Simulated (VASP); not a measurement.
# CdIn2Te4 (I-4) in VASP: single point with LDA

Aim: the single point of CdIn2Te4 with LDA.

All numbers are computed with VASP 6.6.1; they aren't measurements. Logs are shortened: lines on timing, memory, paths and dates and some standing lists are left out, and cuts for length are marked.

## (1) The cell of the first run

It takes space group I-4 (No. 82, tetragonal). Conventional cell: a = 6.151 Å, b = 6.151 Å, c = 12.284 Å, α = 90.00°, β = 90.00°, γ = 90.00°. Within 3.7 Å of Cd (site symmetry -4) lie 4 Te at 2.79 Å. Within 3.7 Å of In (site symmetry -4) lie 4 Te at 2.78 Å. In (site symmetry -4) has 4 Te at 2.79 Å within 3.7 Å. Te (site symmetry 1) has 2 In at 2.78 to 2.79 Å and 1 Cd at 2.79 Å and 3 Te at 3.82 to 3.83 Å within 3.9 Å.

## (2) Single point, LDA

INCAR reads:

```
SYSTEM = CdIn2Te4
PREC = Accurate
ENCUT = 520
EDIFF = 1E-6
ISMEAR = -1
SIGMA = 0.01
LREAL = .False.
LASPH = .True.
NELM = 80
ALGO = Normal
ISIF = 2
LWAVE = .False.
LCHARG = .False.
GGA = CA
NBANDS = 40
```

KPOINTS reads:

```
Automatic mesh
0
Gamma
  6 6 6
  0 0 0
```

POSCAR reads:

```
CdIn2Te4
1.0
   -3.0754670048      3.0754670048      6.1421507506
    3.0754670048     -3.0754670048      6.1421507506
    3.0754670048      3.0754670048     -6.1421507506
Cd In Te
1 2 4
Direct
    0.0000000000      0.0000000000      0.0000000000
    0.5000000000      0.5000000000      0.0000000000
    0.2500000000      0.7500000000      0.5000000000
    0.4208986266      0.9195488746      0.0613895116
    0.0804511254      0.1418406370      0.5013497521
    0.6404908849      0.5791013734      0.4986502479
    0.8581593630      0.3595091151      0.9386104884
```

Potentials or basis: VASP PAW LDA potentials, release 64 (Cd, In_d, Te).

Command:

```
> cat potpaw_LDA.64/Cd/POTCAR potpaw_LDA.64/In_d/POTCAR potpaw_LDA.64/Te/POTCAR > POTCAR
> mpirun -np 1 vasp_std > vasp.out
```

OUTCAR:

```text
SYSTEM = CdIn2Te4
   PREC = Accurate
   ENCUT = 520
   EDIFF = 1E-6
   ISMEAR = -1
   LREAL = .False.
   LASPH = .True.
   NELM = 80
   ISIF = 2
   GGA = CA

 ion  position               nearest neighbor table
   1  0.000  0.000  0.000-   4 2.79   6 2.79   5 2.79   7 2.79
   2  0.500  0.500  0.000-   6 2.78   4 2.78   5 2.78   7 2.78
   3  0.250  0.750  0.500-   6 2.79   7 2.79   5 2.79   4 2.79
   4  0.421  0.920  0.061-   2 2.78   1 2.79   3 2.79
   5  0.080  0.142  0.501-   2 2.78   1 2.79   3 2.79
   6  0.640  0.579  0.499-   2 2.78   1 2.79   3 2.79
   7  0.858  0.360  0.939-   2 2.78   1 2.79   3 2.79

  LATTYP: Found a body centered tetragonal cell.
 ALAT       =     6.1509340096
 C/A-ratio  =     1.9971440893

  Lattice vectors:

 A1 = (  -3.0754670048,   3.0754670048,   6.1421507506)
 A2 = (   3.0754670048,  -3.0754670048,   6.1421507506)
 A3 = (   3.0754670048,   3.0754670048,  -6.1421507506)

Analysis of symmetry for initial positions (statically):
=====================================================================
 Subroutine PRICEL returns:
 Original cell was already a primitive cell.

 Routine SETGRP: Setting up the symmetry group for a
 body centered tetragonal supercell.

 Subroutine GETGRP returns: Found  4 space group operations
 (whereof  4 operations were pure point group operations)
 out of a pool of 16 trial point group operations.

The static configuration has the point symmetry S_4 .

Analysis of symmetry for dynamics (positions and initial velocities):
=====================================================================
 Subroutine PRICEL returns:
 Original cell was already a primitive cell.

 Routine SETGRP: Setting up the symmetry group for a
 body centered tetragonal supercell.

 Subroutine GETGRP returns: Found  4 space group operations
 (whereof  4 operations were pure point group operations)
 out of a pool of 16 trial point group operations.

The dynamic configuration has the point symmetry S_4 .

 Subroutine INISYM returns: Found  4 space group operations
 (whereof  4 operations are pure point group operations),
 and found     1 'primitive' translations

----------------------------------------------------------------------------------------

                                     Primitive cell

  volume of cell :     232.3821

  direct lattice vectors                    reciprocal lattice vectors
    -3.075467005  3.075467005  6.142150751     0.000000000  0.162576935  0.081404710
     3.075467005 -3.075467005  6.142150751     0.162576935  0.000000000  0.081404710
     3.075467005  3.075467005 -6.142150751     0.162576935  0.162576935  0.000000000

  length of vectors
     7.526155090  7.526155090  7.526155090     0.181818554  0.181818554  0.229918507

  position of ions in fractional coordinates (direct lattice)
     0.000000000  0.000000000  0.000000000
     0.500000000  0.500000000  0.000000000
     0.250000000  0.750000000  0.500000000
     0.420898627  0.919548875  0.061389512
     0.080451125  0.141840637  0.501349752
     0.640490885  0.579101373  0.498650248
     0.858159363  0.359509115  0.938610488

  ion indices of the primitive-cell ions
   primitive index   ion index
                 1           1
                 2           2
                 3           3
                 4           4
                 5           5
                 6           6
                 7           7

----------------------------------------------------------------------------------------

 KPOINTS: Automatic mesh

Automatic generation of k-mesh.
 Grid dimensions read from file:
 generate k-points for:    6    6    6

 Generating k-lattice:

  Cartesian coordinates                     Fractional coordinates (reciprocal lattice)
     0.000000000  0.027096156  0.013567452     0.166666667 -0.000000000  0.000000000
     0.027096156  0.000000000  0.013567452    -0.000000000  0.166666667  0.000000000
     0.027096156  0.027096156  0.000000000     0.000000000  0.000000000  0.166666667

  Length of vectors
     0.030303092  0.030303092  0.038319751

  Shift w.r.t. Gamma in fractional coordinates (k-lattice)
     0.000000000  0.000000000  0.000000000

 Subroutine IBZKPT returns following result:
 ===========================================

 Found     36 irreducible k-points:

 Following reciprocal coordinates:
            Coordinates               Weight
  0.000000  0.000000  0.000000      1.000000
  0.166667  0.000000  0.000000      8.000000
  0.333333  0.000000 -0.000000      8.000000
  0.500000  0.000000  0.000000      4.000000
  0.166667  0.166667 -0.000000      8.000000
  0.333333  0.166667  0.000000      8.000000
[... 16 lines left out ...]
  0.333333 -0.333333  0.166667      4.000000
 -0.166667  0.333333  0.166667      8.000000
 [... further k-points ...]
   k-points           NKPTS =     36   k-points in BZ     NKDIM =     36   number of bands    NBANDS=     40
   number of dos      NEDOS =    301   number of ions     NIONS =      7
   total plane-waves  NPLWV = 175616
   dimension x,y,z NGX =    56 NGY =   56 NGZ =   56
   dimension x,y,z NGXF=   112 NGYF=  112 NGZF=  112
   ions per type =               1   2   4
   NGX,Y,Z   is equivalent  to a cutoff of  12.37, 12.37, 12.37 a.u.
   NGXF,Y,Z  is equivalent  to a cutoff of  24.74, 24.74, 24.74 a.u.
 SYSTEM =  CdIn2Te4
   PREC   = accura    normal or accurate (medium, high low for compatibility)
   ISTART =      0    job   : 0-new  1-cont  2-samecut
   ICHARG =      2    charge: 1-file 2-atom 10-const
   ISPIN  =      1    spin polarized calculation?
   LNONCOLLINEAR =      F non collinear calculations
   LSORBIT =      F    spin-orbit coupling
   LASPH  =      T    aspherical Exc in radial PAW
   ENCUT  =  520.0 eV  38.22 Ry    6.18 a.u.  13.99 13.99 13.99*2*pi/ulx,y,z
   NELM   =     80;   NELMIN=  2; NELMDL= -5     # of ELM steps
   EDIFF  = 0.1E-05   stopping-criterion for ELM
   LREAL  =      F    real-space projection
   EDIFFG = 0.1E-04   stopping-criterion for IOM
   NSW    =      0    number of steps for IOM
   IBRION =     -1    ionic relax: 0-MD 1-quasi-New 2-CG
   NFREE  =      0    steps in history (QN), initial steepest desc. (CG)
   ISIF   =      2    stress and relaxation
   ISYM   =      2    0-nonsym 1-usesym 2-fastsym
   POTIM  = 0.5000    time-step for ionic-motion
   TEBEG  =    0.0;   TEEND  =   0.0 temperature during run
   PSTRESS=    0.0 pullay stress
   NELECT =      62.0000    total number of electrons
   NUPDOWN=      -1.0000    fix difference up-down
   EMIN   =  10.00;   EMAX   =-10.00  energy-range for DOS
   EFERMI =   0.00;   METHOD = LEGACY
   ISMEAR =    -1;   SIGMA  =   0.01  broadening in eV -4-tet -1-fermi 0-gaus
   EFERMI_NEDOS =   21; number of points for ismear=-14 and -15
   IALGO  =     38    algorithm
   IMIX   =      4    mixing-type and parameters
     AMIX     =   0.40;   BMIX     =  1.00
     AMIX_MAG =   1.60;   BMIX_MAG =  1.00
  volume/ion in A,a.u.               =      33.20       224.03
  Fermi-wavevector in a.u.,A,eV,Ry     =   1.053912  1.991606 15.112418  1.110731
  Thomas-Fermi vector in A             =   2.189052
   LORBIT       =      0    0 simple, 1 ext, 2 COOP (PROOUT), +10 PAW based schemes
   GGA     = CA    functional components
   LHFCALC =     F    Hartree Fock is set to
   AEXX    =    0.0000 exact exchange contribution
   IVDW    =     0    specifies the selected vdW correction
   LEPSILON=     F    determine dielectric tensor
   LRPA    =     F    only Hartree local field effects (RPA)
 non-spin polarized calculation
  energy-cutoff  :      520.00
  volume of cell :      232.38
 maximum number of plane-waves:      6350
   NGX = 27   NGY = 27   NGZ = 27

 number of electron      61.9999988 magnetization

 Free energy of the ion-electron system (eV)
  ---------------------------------------------------
  ext. energy  EPLUGINS =         0.00000000
  ---------------------------------------------------
  free energy    TOTEN  =       -25.36250252 eV

  energy without entropy =      -25.36250252  energy(sigma->0) =      -25.36250252

 E-fermi :   4.5794     XC(G=0):  -9.1971

 val. band max:        4.3450896037   @ k =   0.0000   0.0000   0.0000
 cond. band min:       5.1007959012   @ k =   0.0000   0.0000   0.0000
 fundamental gap:      0.7557062975
 Fermi energy:         4.5794094579

 k-point     1 :       0.0000    0.0000    0.0000
  band No.  band energies     occupation
      1     -10.2727      2.00000
      2     -10.2407      2.00000
      3     -10.2407      2.00000
      4     -10.1500      2.00000
      5     -10.1465      2.00000
      6     -10.1465      2.00000
[... 32 lines left out ...]
     39       8.9037      0.00000
     40       8.9037      0.00000

 k-point     2 :       0.1667    0.0000    0.0000
  band No.  band energies     occupation
      1     -10.2744      2.00000
      2     -10.2427      2.00000
      3     -10.2357      2.00000
      4     -10.1563      2.00000
      5     -10.1478      2.00000
      6     -10.1439      2.00000
[... 32 lines left out ...]
     39       8.7138      0.00000
     40       8.8896      0.00000

 k-point     3 :       0.3333    0.0000   -0.0000
  band No.  band energies     occupation
      1     -10.2769      2.00000
      2     -10.2470      2.00000
      3     -10.2244      2.00000
      4     -10.1693      2.00000
      5     -10.1488      2.00000
      6     -10.1416      2.00000
[... 853 lines left out ...]
  band No.  band energies     occupation
      1     -10.2836      2.00000
      2     -10.2392      2.00000
      3     -10.2162      2.00000
      4     -10.1847      2.00000
      5     -10.1467      2.00000
      6     -10.1442      2.00000
[... 32 lines left out ...]
     39       9.2299      0.00000
     40       9.3074      0.00000

 k-point    24 :      -0.1667    0.3333    0.1667
  band No.  band energies     occupation
      1     -10.2784      2.00000
      2     -10.2486      2.00000
      3     -10.2149      2.00000
      4     -10.1809      2.00000
      5     -10.1495      2.00000
      6     -10.1391      2.00000
[... 32 lines left out ...]
     39       9.0745      0.00000
     40       9.4133      0.00000

 [... further k-points ...]

------------------------ aborting loop because EDIFF is reached ----------------------------------------

  FORCE on cell =-STRESS in cart. coord.  units (eV):
  Direction    XX          YY          ZZ          XY          YZ          ZX
  --------------------------------------------------------------------------------------
  -------------------------------------------------------------------------------------
  Total        0.2177994      0.2177994      0.2300844      0.0000000      0.0000000      0.0000000
  in kB        1.5016361      1.5016361      1.5863359      0.0000002      0.0000000      0.0000000
  external PRESSURE =       1.5298694 kB  Pullay stress =       0.0000000 kB

 VOLUME and BASIS-vectors are now :
 -----------------------------------------------------------------------------
  energy-cutoff  :      520.00
  volume of cell :      232.38
      direct lattice vectors                 reciprocal lattice vectors
    -3.075467005  3.075467005  6.142150751     0.000000000  0.162576935  0.081404710
     3.075467005 -3.075467005  6.142150751     0.162576935  0.000000000  0.081404710
     3.075467005  3.075467005 -6.142150751     0.162576935  0.162576935  0.000000000

 POSITION                                       TOTAL-FORCE (eV/Angst)
 -----------------------------------------------------------------------------------
      0.00000      0.00000      0.00000         0.000000     -0.000000      0.000000
      0.00000      0.00000      6.14215         0.000000     -0.000000      0.000000
      3.07547      0.00000      3.07108         0.000000     -0.000000      0.000000
      1.72238     -1.34478      7.85617         0.003201      0.019748      0.022468
      1.73069      1.35308     -1.71402         0.019748     -0.003201     -0.022468
      1.34478      1.72238      4.42813        -0.019748      0.003201     -0.022468
      1.35308      4.42025      1.71402        -0.003201     -0.019748      0.022468
 -----------------------------------------------------------------------------------
    total drift:                                0.000002      0.000002      0.000002

  FREE ENERGIE OF THE ION-ELECTRON SYSTEM (eV)
  ---------------------------------------------------
  free  energy   TOTEN  =       -25.3625025200 eV

  energy  without entropy=      -25.3625025200  energy(sigma->0) =      -25.36250252
```

Run time: 7.2 min. Hardware: 1 thread of Intel Xeon Platinum 8488C (Sapphire Rapids), shared host; peak memory 0.53 GiB.

Results:

| Quantity | Value |
| --- | --- |
| Free energy | -25.3625 eV |
| Pressure | 0.2 GPa |
| Largest force | 0.030 eV/Å |
| Band gap on the k mesh | 0.76 eV |

Forces on the atoms (eV/Å):
```
Cd   0.000  0.000  0.000
In   0.000  0.000  0.000
In   0.000  0.000  0.000
Te   0.003  0.020  0.022
Te   0.020 -0.003 -0.022
Te  -0.020  0.003 -0.022
Te  -0.003 -0.020  0.022
```

Levels at points of the mesh, in eV from the valence-band top:
| k point | band 28 | band 29 | band 30 | band 31 | band 32 | band 33 | band 34 | band 35 |
| --- | --- | --- | --- | --- | --- | --- | --- | --- |
| (0.00, 0.00, 0.00) | -2.14 | -0.25 | 0.00 | 0.00 | 0.76 | 1.38 | 2.07 | 3.74 |
| (0.50, 0.00, 0.00) | -1.65 | -1.51 | -1.17 | -0.66 | 2.20 | 2.56 | 3.10 | 3.25 |
| (0.50, 0.50, 0.00) | -0.92 | -0.83 | -0.69 | -0.67 | 1.06 | 1.17 | 2.94 | 3.14 |
| (0.50, 0.50, 0.50) | -1.46 | -1.46 | -1.13 | -1.13 | 1.13 | 1.17 | 1.92 | 1.92 |

Caveat: spin-orbit coupling is left out, which moves the levels of the heavy elements. A k mesh can miss the band edges.
